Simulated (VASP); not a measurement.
# NbRu (P4/mmm) in VASP: single point with r2SCAN

Aim: the single point of NbRu with r2SCAN.

All numbers are computed with VASP 6.6.1; they aren't measurements. Logs are shortened: lines on timing, memory, paths and dates and some standing lists are left out, and cuts for length are marked.

### Step 1. The cell of the first run

Symmetry: P4/mmm, No. 123, tetragonal system. Conventional cell: a = 3.184 Å, b = 3.184 Å, c = 3.439 Å, α = 90.00°, β = 90.00°, γ = 90.00°. Nb (site symmetry 4/mmm) has 8 Ru at 2.83 Å and 6 Nb at 3.18 to 3.44 Å within 3.7 Å. Within 3.7 Å of Ru (site symmetry 4/mmm) lie 8 Nb at 2.83 Å and 6 Ru at 3.18 to 3.44 Å.

### Step 2. Single point, r2SCAN (strain +0.000 along x and y, +0.080 along z)

Input file POSCAR:

```
NbRu
1.0
    3.1840000000      0.0000000000      0.0000000000
    0.0000000000      3.1840000000      0.0000000000
    0.0000000000      0.0000000000      3.4387200000
Nb Ru
1 1
Direct
    0.0000000000      0.0000000000      0.0000000000
    0.5000000000      0.5000000000      0.5000000000
```

Input file INCAR.step1:

```
SYSTEM = NbRu
  PREC = Accurate
  ENCUT = 520
  ISMEAR = 0
  SIGMA = 0.15
  LREAL = .False.
  LASPH = .True.
  NELM = 80
  NBANDS = 20
  GGA = PE
  ALGO = Normal
  EDIFF = 1E-4
  LWAVE = .True.
  LCHARG = .False.
```

Input file INCAR.step2:

```
SYSTEM = NbRu
  PREC = Accurate
  ENCUT = 520
  EDIFF = 1E-7
  ISMEAR = 0
  SIGMA = 0.15
  LREAL = .False.
  LASPH = .True.
  NELM = 80
  ALGO = Normal
  ISIF = 2
  LWAVE = .False.
  LCHARG = .False.
  METAGGA = R2SCAN
  LMIXTAU = .True.
  NBANDS = 20
  ISTART = 1
```

Input file KPOINTS:

```
regular mesh
0
Gamma
  16 16 16
  0 0 0
```

Potentials or basis: VASP PAW PBE potentials, release 64 (Nb_sv, Ru_pv).

Run with:

```sh
> cat potpaw_PBE.64/Nb_sv/POTCAR potpaw_PBE.64/Ru_pv/POTCAR > POTCAR
> cp INCAR.step1 INCAR
> mpirun -np 1 vasp_std > vasp.out
> cp INCAR.step2 INCAR
> mpirun -np 1 vasp_std > vasp.out
```

OUTCAR:

```text
SYSTEM = NbRu
   PREC = Accurate
   ENCUT = 520
   EDIFF = 1E-7
   ISMEAR = 0
   LREAL = .False.
   LASPH = .True.
   NELM = 80
   ISIF = 2
   METAGGA = R2SCAN
   ISTART = 1

 ion  position               nearest neighbor table
   1  0.000  0.000  0.000-   2 2.83   2 2.83   2 2.83   2 2.83   2 2.83   2 2.83   2 2.83   2 2.83

   2  0.500  0.500  0.500-   1 2.83   1 2.83   1 2.83   1 2.83   1 2.83   1 2.83   1 2.83   1 2.83

  LATTYP: Found a simple tetragonal cell.
 ALAT       =     3.1840000000
 C/A-ratio  =     1.0800000000

  Lattice vectors:

 A1 = (   3.1840000000,   0.0000000000,   0.0000000000)
 A2 = (   0.0000000000,   3.1840000000,   0.0000000000)
 A3 = (   0.0000000000,   0.0000000000,   3.4387200000)

Analysis of symmetry for initial positions (statically):
=====================================================================
 Subroutine PRICEL returns:
 Original cell was already a primitive cell.

 Routine SETGRP: Setting up the symmetry group for a
 simple tetragonal supercell.

 Subroutine GETGRP returns: Found 16 space group operations
 (whereof 16 operations were pure point group operations)
 out of a pool of 16 trial point group operations.

The static configuration has the point symmetry D_4h.

Analysis of symmetry for dynamics (positions and initial velocities):
=====================================================================
 Subroutine PRICEL returns:
 Original cell was already a primitive cell.

 Routine SETGRP: Setting up the symmetry group for a
 simple tetragonal supercell.

 Subroutine GETGRP returns: Found 16 space group operations
 (whereof 16 operations were pure point group operations)
 out of a pool of 16 trial point group operations.

The dynamic configuration has the point symmetry D_4h.

 Subroutine INISYM returns: Found 16 space group operations
 (whereof 16 operations are pure point group operations),
 and found     1 'primitive' translations

----------------------------------------------------------------------------------------

                                     Primitive cell

  volume of cell :      34.8612

  direct lattice vectors                    reciprocal lattice vectors
     3.184000000  0.000000000  0.000000000     0.314070352  0.000000000  0.000000000
     0.000000000  3.184000000  0.000000000     0.000000000  0.314070352  0.000000000
     0.000000000  0.000000000  3.438720000     0.000000000  0.000000000  0.290805881

  length of vectors
     3.184000000  3.184000000  3.438720000     0.314070352  0.314070352  0.290805881

  position of ions in fractional coordinates (direct lattice)
     0.000000000  0.000000000  0.000000000
     0.500000000  0.500000000  0.500000000

  ion indices of the primitive-cell ions
   primitive index   ion index
                 1           1
                 2           2

----------------------------------------------------------------------------------------

 KPOINTS: regular mesh

Automatic generation of k-mesh.
 Grid dimensions read from file:
 generate k-points for:   16   16   16

 Generating k-lattice:

  Cartesian coordinates                     Fractional coordinates (reciprocal lattice)
     0.019629397  0.000000000  0.000000000     0.062500000  0.000000000  0.000000000
     0.000000000  0.019629397  0.000000000     0.000000000  0.062500000  0.000000000
     0.000000000  0.000000000  0.018175368     0.000000000  0.000000000  0.062500000

  Length of vectors
     0.019629397  0.019629397  0.018175368

  Shift w.r.t. Gamma in fractional coordinates (k-lattice)
     0.000000000  0.000000000  0.000000000

 Subroutine IBZKPT returns following result:
 ===========================================

 Found    405 irreducible k-points:

 Following reciprocal coordinates:
            Coordinates               Weight
  0.000000  0.000000  0.000000      1.000000
  0.062500  0.000000  0.000000      4.000000
  0.125000  0.000000  0.000000      4.000000
  0.187500  0.000000  0.000000      4.000000
  0.250000  0.000000  0.000000      4.000000
  0.312500  0.000000  0.000000      4.000000
[... 16 lines left out ...]
  0.437500  0.125000  0.000000      8.000000
  0.500000  0.125000  0.000000      4.000000
 [... further k-points ...]
   k-points           NKPTS =    405   k-points in BZ     NKDIM =    405   number of bands    NBANDS=     20
   number of dos      NEDOS =    301   number of ions     NIONS =      2
   total plane-waves  NPLWV =  16128
   dimension x,y,z NGX =    24 NGY =   24 NGZ =   28
   dimension x,y,z NGXF=    48 NGYF=   48 NGZF=   56
   ions per type =               1   1
   NGX,Y,Z   is equivalent  to a cutoff of  12.53, 12.53, 13.54 a.u.
   NGXF,Y,Z  is equivalent  to a cutoff of  25.06, 25.06, 27.07 a.u.
 SYSTEM =  NbRu
   PREC   = accura    normal or accurate (medium, high low for compatibility)
   ISTART =      1    job   : 0-new  1-cont  2-samecut
   ICHARG =      0    charge: 1-file 2-atom 10-const
   ISPIN  =      1    spin polarized calculation?
   LNONCOLLINEAR =      F non collinear calculations
   LSORBIT =      F    spin-orbit coupling
   LASPH  =      T    aspherical Exc in radial PAW
   ENCUT  =  520.0 eV  38.22 Ry    6.18 a.u.   5.92  5.92  6.39*2*pi/ulx,y,z
   NELM   =     80;   NELMIN=  2; NELMDL=  0     # of ELM steps
   EDIFF  = 0.1E-06   stopping-criterion for ELM
   LREAL  =      F    real-space projection
   EDIFFG = 0.1E-05   stopping-criterion for IOM
   NSW    =      0    number of steps for IOM
   IBRION =     -1    ionic relax: 0-MD 1-quasi-New 2-CG
   NFREE  =      0    steps in history (QN), initial steepest desc. (CG)
   ISIF   =      2    stress and relaxation
   ISYM   =      2    0-nonsym 1-usesym 2-fastsym
   POTIM  = 0.5000    time-step for ionic-motion
   TEBEG  =    0.0;   TEEND  =   0.0 temperature during run
   PSTRESS=    0.0 pullay stress
   NELECT =      27.0000    total number of electrons
   NUPDOWN=      -1.0000    fix difference up-down
   EMIN   =  10.00;   EMAX   =-10.00  energy-range for DOS
   EFERMI =   0.00;   METHOD = LEGACY
   ISMEAR =     0;   SIGMA  =   0.15  broadening in eV -4-tet -1-fermi 0-gaus
   EFERMI_NEDOS =   21; number of points for ismear=-14 and -15
   IALGO  =     38    algorithm
   IMIX   =      4    mixing-type and parameters
     AMIX     =   0.40;   BMIX     =  1.00
     AMIX_MAG =   1.60;   BMIX_MAG =  1.00
  volume/ion in A,a.u.               =      17.43       117.63
  Fermi-wavevector in a.u.,A,eV,Ry     =   1.503425  2.841061 30.753069  2.260287
  Thomas-Fermi vector in A             =   2.614537
   LORBIT       =      0    0 simple, 1 ext, 2 COOP (PROOUT), +10 PAW based schemes
   METAGGA = R2SCAN    functional components
   LHFCALC =     F    Hartree Fock is set to
   AEXX    =    0.0000 exact exchange contribution
   IVDW    =     0    specifies the selected vdW correction
   LEPSILON=     F    determine dielectric tensor
   LRPA    =     F    only Hartree local field effects (RPA)
 non-spin polarized calculation
 Gauss-broadening in eV      SIGMA  =   0.15
  energy-cutoff  :      520.00
  volume of cell :       34.86
 maximum number of plane-waves:       956
 NGX is ok and might be reduce to    24
   NGX = 11   NGY = 11   NGZ = 13

 number of electron      26.9999999 magnetization

 Free energy of the ion-electron system (eV)
  ---------------------------------------------------
  ext. energy  EPLUGINS =         0.00000000
  ---------------------------------------------------
  free energy    TOTEN  =       -50.52785340 eV

  energy without entropy =      -50.50006916  energy(sigma->0) =      -50.51396128

 E-fermi :  11.0133     XC(G=0): -13.7908

 val. band max:       11.0112504108   @ k =   0.4375   0.0625   0.2500
 cond. band min:      11.0171839207   @ k =   0.2500   0.0000   0.1250
 fundamental gap:      0.0059335100
 Fermi energy:        11.0133458971

 k-point     1 :       0.0000    0.0000    0.0000
  band No.  band energies     occupation
      1     -46.5543      2.00000
      2     -33.2215      2.00000
      3     -33.2215      2.00000
      4     -33.2200      2.00000
      5     -21.7436      2.00000
      6     -21.6547      2.00000
[... 12 lines left out ...]
     19      17.9170      0.00000
     20      20.0233      0.00000

 k-point     2 :       0.0625    0.0000    0.0000
  band No.  band energies     occupation
      1     -46.5532      2.00000
      2     -33.2253      2.00000
      3     -33.2211      2.00000
      4     -33.2195      2.00000
      5     -21.7431      2.00000
      6     -21.6698      2.00000
[... 12 lines left out ...]
     19      18.3037      0.00000
     20      19.7305      0.00000

 k-point     3 :       0.1250    0.0000    0.0000
  band No.  band energies     occupation
      1     -46.5500      2.00000
      2     -33.2362      2.00000
      3     -33.2197      2.00000
      4     -33.2178      2.00000
      5     -21.7417      2.00000
      6     -21.7127      2.00000
[... 12 lines left out ...]
     19      18.9824      0.00000
     20      19.2268      0.00000

 k-point     4 :       0.1875    0.0000    0.0000
  band No.  band energies     occupation
      1     -46.5453      2.00000
      2     -33.2523      2.00000
      3     -33.2176      2.00000
      4     -33.2153      2.00000
      5     -21.7763      2.00000
      6     -21.7396      2.00000
[... 12 lines left out ...]
     19      18.0202      0.00000
     20      20.4025      0.00000

 k-point     5 :       0.2500    0.0000    0.0000
  band No.  band energies     occupation
      1     -46.5397      2.00000
      2     -33.2713      2.00000
      3     -33.2151      2.00000
      4     -33.2123      2.00000
      5     -21.8507      2.00000
      6     -21.7371      2.00000
[... 12 lines left out ...]
     19      17.0463      0.00000
     20      19.6461      0.00000

 k-point     6 :       0.3125    0.0000    0.0000
  band No.  band energies     occupation
      1     -46.5341      2.00000
      2     -33.2902      2.00000
      3     -33.2127      2.00000
      4     -33.2094      2.00000
      5     -21.9242      2.00000
      6     -21.7346      2.00000
[... 12 lines left out ...]
     19      16.2272      0.00000
     20      19.6462      0.00000

 k-point     7 :       0.3750    0.0000    0.0000
  band No.  band energies     occupation
      1     -46.5293      2.00000
      2     -33.3062      2.00000
      3     -33.2106      2.00000
      4     -33.2069      2.00000
      5     -21.9859      2.00000
      6     -21.7325      2.00000
[... 12 lines left out ...]
     19      15.7054      0.00000
     20      19.6462      0.00000
[... 277 lines left out ...]
 k-point    20 :       0.2500    0.1250    0.0000
  band No.  band energies     occupation
      1     -46.5351      2.00000
      2     -33.2708      2.00000
      3     -33.2308      2.00000
      4     -33.2104      2.00000
      5     -21.8444      2.00000
      6     -21.7331      2.00000
[... 12 lines left out ...]
     19      17.6965      0.00000
     20      19.6463      0.00000

 k-point    21 :       0.3125    0.1250    0.0000
  band No.  band energies     occupation
      1     -46.5294      2.00000
      2     -33.2901      2.00000
      3     -33.2288      2.00000
      4     -33.2076      2.00000
      5     -21.9160      2.00000
      6     -21.7298      2.00000
[... 12 lines left out ...]
     19      16.7237      0.00000
     20      19.6461      0.00000

 k-point    22 :       0.3750    0.1250    0.0000
  band No.  band energies     occupation
      1     -46.5245      2.00000
      2     -33.3064      2.00000
      3     -33.2272      2.00000
      4     -33.2052      2.00000
      5     -21.9762      2.00000
      6     -21.7271      2.00000
[... 12 lines left out ...]
     19      15.9849      0.00000
     20      19.6462      0.00000

 k-point    23 :       0.4375    0.1250    0.0000
  band No.  band energies     occupation
      1     -46.5213      2.00000
      2     -33.3172      2.00000
      3     -33.2261      2.00000
      4     -33.2036      2.00000
      5     -22.0161      2.00000
      6     -21.7252      2.00000
[... 12 lines left out ...]
     19      15.5766      0.00000
     20      19.6462      0.00000

 k-point    24 :       0.5000    0.1250    0.0000
  band No.  band energies     occupation
      1     -46.5202      2.00000
      2     -33.3211      2.00000
      3     -33.2257      2.00000
      4     -33.2030      2.00000
      5     -22.0300      2.00000
      6     -21.7246      2.00000
[... 12 lines left out ...]
     19      15.4619      0.00000
     20      19.6461      0.00000

 [... further k-points ...]

------------------------ aborting loop because EDIFF is reached ----------------------------------------

  FORCE on cell =-STRESS in cart. coord.  units (eV):
  Direction    XX          YY          ZZ          XY          YZ          ZX
  --------------------------------------------------------------------------------------
  -------------------------------------------------------------------------------------
  Total       -4.5902628     -4.5902628     -3.8220215      0.0000000      0.0000000     -0.0000000
  in kB     -210.9624695   -210.9624695   -175.6551045      0.0000000      0.0000000     -0.0000000
  external PRESSURE =    -199.1933479 kB  Pullay stress =       0.0000000 kB

 VOLUME and BASIS-vectors are now :
 -----------------------------------------------------------------------------
  energy-cutoff  :      520.00
  volume of cell :       34.86
      direct lattice vectors                 reciprocal lattice vectors
     3.184000000  0.000000000  0.000000000     0.314070352  0.000000000  0.000000000
     0.000000000  3.184000000  0.000000000     0.000000000  0.314070352  0.000000000
     0.000000000  0.000000000  3.438720000     0.000000000  0.000000000  0.290805881

 POSITION                                       TOTAL-FORCE (eV/Angst)
 -----------------------------------------------------------------------------------
      0.00000      0.00000      0.00000         0.000000      0.000000      0.000000
      1.59200      1.59200      1.71936         0.000000      0.000000      0.000000
 -----------------------------------------------------------------------------------
    total drift:                                0.000000      0.000000     -0.000000

  FREE ENERGIE OF THE ION-ELECTRON SYSTEM (eV)
  ---------------------------------------------------
  free  energy   TOTEN  =       -50.5278533987 eV

  energy  without entropy=      -50.5000691645  energy(sigma->0) =      -50.51396128
```

It took 11 min on 1 thread of Intel Xeon Platinum 8259CL at 2.50GHz (Skylake/Cascade Lake), shared host; peak memory 0.38 GiB.

Results:

```yaml
Free_energy: -50.5279 eV
Pressure: -19.9 GPa
Band_gap_on_the_k_mesh: zero (an odd number of electrons rules out a gap without spin polarisation)
```

Caveat: the cell differs from its parent crystal (strain +0.000 along x and y, +0.080 along z); the cell stands under tension; the PAW data sets were made with another functional, which shifts forces and pressure a little.
